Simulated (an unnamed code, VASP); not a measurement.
# Cross-check of Te2Pd (Merenskyite) between VASP and the unnamed code, part 2 of 2

Wanted: the spread between two codes on one cell, functional and k mesh.

VASP 6.6.1 and the unnamed code.

So far. Step 2 (VASP: single point, PBEsol): The run ends at a pressure of 2.21 GPa, with forces up to 0.76 eV/Å. Step 3 (unnamed code: single point, PBEsol): The run ends at a pressure of 2.31 GPa, with forces up to 0.74 eV/Å.

## Step 5: VASP: relaxation, PBEsol with D3(BJ)

Level of this step: PBEsol with D3(BJ); plane waves and PAW (Te, Pd) (VASP).

This run makes the geometry at which the two programs are then compared. The cell compared in this pair holds 67.14 Å³, against 72.33 Å³ for the pair before.

INCAR reads:

```
SYSTEM = Te2Pd
PREC = Accurate
ENCUT = 450
EDIFF = 1E-06
NELM = 100
ISMEAR = 1
SIGMA = 0.1
LREAL = .FALSE.
ALGO = Normal
GGA = PS
IVDW = 12
NBANDS = 17
LORBIT = 11
LWAVE = .FALSE.
LCHARG = .FALSE.
KPAR = 2
IBRION = 2
NSW = 30
ISIF = 4
EDIFFG = -0.01
```

POSCAR reads:

```
Te2Pd
1.0
    3.9750028515      0.0000000000      0.0000000000
   -1.9875014257      3.4424534495      0.0000000000
    0.0000000000      0.0000000000      4.9068954990
Te Pd
2 1
Direct
    0.6666666667      0.3333333333      0.7262639642
    0.3333333333      0.6666666667      0.2737360358
    0.0000000000      0.0000000000      0.0000000000
```

KPOINTS reads:

```
Automatic mesh
0
Gamma
8 8 6
0 0 0
```

The projector-augmented-wave data sets are Te and Pd (PBE family, release 64).

On the command line:

```bash
> mpirun -np 2 vasp_std
```

Numbers of over 12 decimals in the logs are rounded to 6 here.

Log:

```text
[banner, memory and clock lines left out]
running    2 mpi-ranks, on    1 nodes
[...]
[... a notice as in an earlier step ...]

 LDA part: xc-table for (Slater+PW92), standard interpolation
 POSCAR, INCAR and KPOINTS ok, starting setup
[...]
entering main loop
       N       E                     dE             d eps       ncg     rms          rms(c)
DAV:   1     0.970164661004E+02    0.97016E+02   -0.85709E+03  1700   0.981E+02
DAV:   2    -0.105574633860E+02   -0.10757E+03   -0.10452E+03  2085   0.203E+02
DAV:   3    -0.143177477772E+02   -0.37603E+01   -0.37299E+01  1999   0.390E+01
DAV:   4    -0.143652994831E+02   -0.47552E-01   -0.47538E-01  2225   0.477E+00
[...]
DAV:  11    -0.140579041948E+02    0.24625E-04   -0.19086E-04  1846   0.892E-02    0.319E-02
DAV:  12    -0.140579054000E+02   -0.12052E-05   -0.11525E-05  2218   0.244E-02    0.206E-02
DAV:  13    -0.140579046193E+02    0.78072E-06   -0.29956E-06  1828   0.111E-02
   1 F= -.15687647E+02 E0= -.15687260E+02  d E =-.156876E+02
[...]
DAV:   2    -0.140588162060E+02    0.73670E-04   -0.12943E-03  1825   0.236E-01    0.676E-02
DAV:   3    -0.140587600971E+02    0.56109E-04   -0.68843E-05  2252   0.631E-02    0.332E-02
DAV:   4    -0.140587491981E+02    0.10899E-04   -0.22057E-05  1932   0.340E-02    0.101E-02
DAV:   5    -0.140587489393E+02    0.25879E-06   -0.19390E-06  1449   0.110E-02
   2 F= -.15688540E+02 E0= -.15688127E+02  d E =-.892676E-03
 trial-energy change:   -0.000893  1 .order   -0.000894   -0.001258   -0.000531
 step:   1.7289(harm=  1.7289)  dis= 0.00831  next Energy=   -15.688735 (dE=-0.109E-02)
[...]
N       E                     dE             d eps       ncg     rms          rms(c)
DAV:   1    -0.140589853080E+02   -0.23611E-03   -0.24047E-02  1821   0.960E-01    0.108E-01
DAV:   2    -0.140589469173E+02    0.38391E-04   -0.68296E-04  1852   0.170E-01    0.494E-02
DAV:   3    -0.140589169134E+02    0.30004E-04   -0.36655E-05  2224   0.461E-02    0.247E-02
DAV:   4    -0.140589113925E+02    0.55209E-05   -0.11800E-05  1911   0.255E-02    0.738E-03
DAV:   5    -0.140589112273E+02    0.16520E-06   -0.14127E-06  1007   0.118E-02
   3 F= -.15688736E+02 E0= -.15688296E+02  d E =-.108848E-02
[...]
reached required accuracy - stopping structural energy minimisation
```

Hardware: 2 MPI ranks of AMD EPYC 7R43 (Zen 3), shared host.

Parts of OUTCAR (step 5):

```text
 Edisp (eV)   -1.62979

 Edisp (eV)   -1.62982

  Total       0.59024     0.59024     0.58389     0.00000     0.00000    -0.00000
  in kB      14.08402    14.08402    13.93247     0.00000     0.00000    -0.00000
  external pressure =       14.03 kB  Pullay stress =        0.00 kB

 POSITION                                       TOTAL-FORCE (eV/Angst)
 -----------------------------------------------------------------------------------
      1.99059      1.14927      3.54435        -0.000000     -0.000000      0.000463
     -0.00000      2.29854      1.34731         0.000000      0.000000     -0.000463
     -0.00000     -0.00000      4.89167         0.000000      0.000000     -0.000000
 -----------------------------------------------------------------------------------
    total drift:                                0.000000      0.000000      0.000000

  FREE ENERGIE OF THE ION-ELECTRON SYSTEM (eV)
  ---------------------------------------------------
  free  energy   TOTEN  =       -15.6887359598 eV

  energy  without entropy=      -15.6874172648  energy(sigma->0) =      -15.68829639

 reached required accuracy - stopping structural energy minimisation

[... 3 further parts left out ...]
[key lines of the parts left out:]
E-fermi :   9.2809
```

The run keeps the 12 symmetry operations of its start, so it cannot find a distortion of lower symmetry.

## Step 6: unnamed code: single point, PBEsol with D3(BJ)

The same cell, functional, mesh and smearing now go to the unnamed code, which takes its cutoff from its data sets.

The structure compared here is the end of the VASP relaxation.

input.yaml reads:

```yaml
crystal:
  lattice:
    - [3.98118603, 0.0, 0.0]
    - [-1.99059302, 3.44780824, 0.0]
    - [0.0, 0.0, 4.89166553]
  atoms:
    - { symbol: Te, position: [0.66666667, 0.33333333, 0.72456959] }
    - { symbol: Te, position: [0.33333333, 0.66666667, 0.27543041] }
    - { symbol: Pd, position: [0.0, 0.0, 0.0] }
hamiltonian:
  xc: pbesol
  pseudopotentials: { kind: paw }
  dispersion: d3bj
kpoints:
  mp_grid: { grid: [8, 8, 6] }
scf:
  occupations: { method: methfessel_paxton, width: 0.1 }
  n_extra_bands: 4
output:
  forces: true
  stress: true
  eigenvalues: true
  write_density: true
  write_potential: true
  elf: true
  volumetric_format: npy
```

On the command line:

```bash
> dft run input.yaml --threads 2 --pin off --max-ram 4608MiB --backend cpu --events-out ev --progress --plain --runs-dir out
```

Log:

```text
[...]
Crystal: 3 atoms, lattice volume = 67.145 Å³
Basis set: ecut = 420 eV, 1337 PW (Γ), exchange–correlation on 54×54×72 points (8 copies of the dense FFT grid, shifted against one another)
Bands: 29, of which v1, the nominal top of the filled ones, is band 25 counted from 1 (24 counted from 0)
Symmetry: 12 space group operations
[...]
k-points: 50 of 384
[...]
--- Band table (eV; the first three rows and the last of 50) ---
  k-point 0: bands = [... 21 lower, 11.8877, 14.2939, 14.2939, 14.7844, 14.7844, 16.2674, 17.3721, 19.8079]
  k-point 1: bands = [... 21 lower, 11.9356, 13.8100, 13.8100, 15.3616, 15.3616, 15.7686, 17.4342, 20.2210]
  k-point 2: bands = [... 21 lower, 12.1229, 13.3177, 13.3177, 14.4970, 16.1040, 16.1040, 18.2424, 20.0655]
  k-point 49: bands = [... 21 lower, 10.7510, 11.0174, 11.6239, 11.7233, 17.1272, 17.3216, 20.7037, 21.4084]
[key lines of the parts left out:]
SCF converged after 7 iterations
Free energy (F): -20712.339623 eV
Fermi energy:    14.316528 eV
P = ⅓ Tr σ = 1.3895 GPa (13.895 kbar)
```

Run time: 1.6 s. Hardware: 2 threads of Intel Xeon 6975P-C (Granite Rapids), shared host; peak memory 0.45 GiB.

The run ends at a pressure of 1.39 GPa, with forces up to 0.0048 eV/Å.

## Step 7: Side by side

What differs besides the data sets and the points named for the pairs above, as far as they apply: the cutoff is 420 eV in the unnamed code and 450 eV in VASP. Total energies have different zeros and are not compared.

Compared:

```
      quantity  unnamed  VASP  difference
pressure (GPa)    1.39  1.40       -0.01
```

At this near-relaxed geometry the largest component of a force difference is 4 meV/Å. The unnamed code's pressure holds a Pulay correction of 0.04 GPa; VASP's holds none.

## Step 8: Results

- r.m.s. force difference (single point, PBEsol): 1.6 % of the r.m.s. force
- difference in pressure (single point, PBEsol with D3(BJ), volume scaled by 0.985): -0.014 GPa

**Reading.** The r.m.s. force difference is 1.6 % of the r.m.s. force (single point, PBEsol), within the 3 % picked in this series as the mark of a large difference. How closely two codes agree says nothing of how well the functional describes the real material.

[Lines on the potential files, build, host, timing and source positions are cut from VASP's logs without a mark.]

[Logs are printed without paths, hosts, clocks, repeated set-up lines and the standing remarks that a program may print on its own settings, such as how far it seeks lower states.]

[Hosts, paths, dates, database ids (printed as entryN), source tags and the programs' standing remarks are cut or masked in the printed files.]
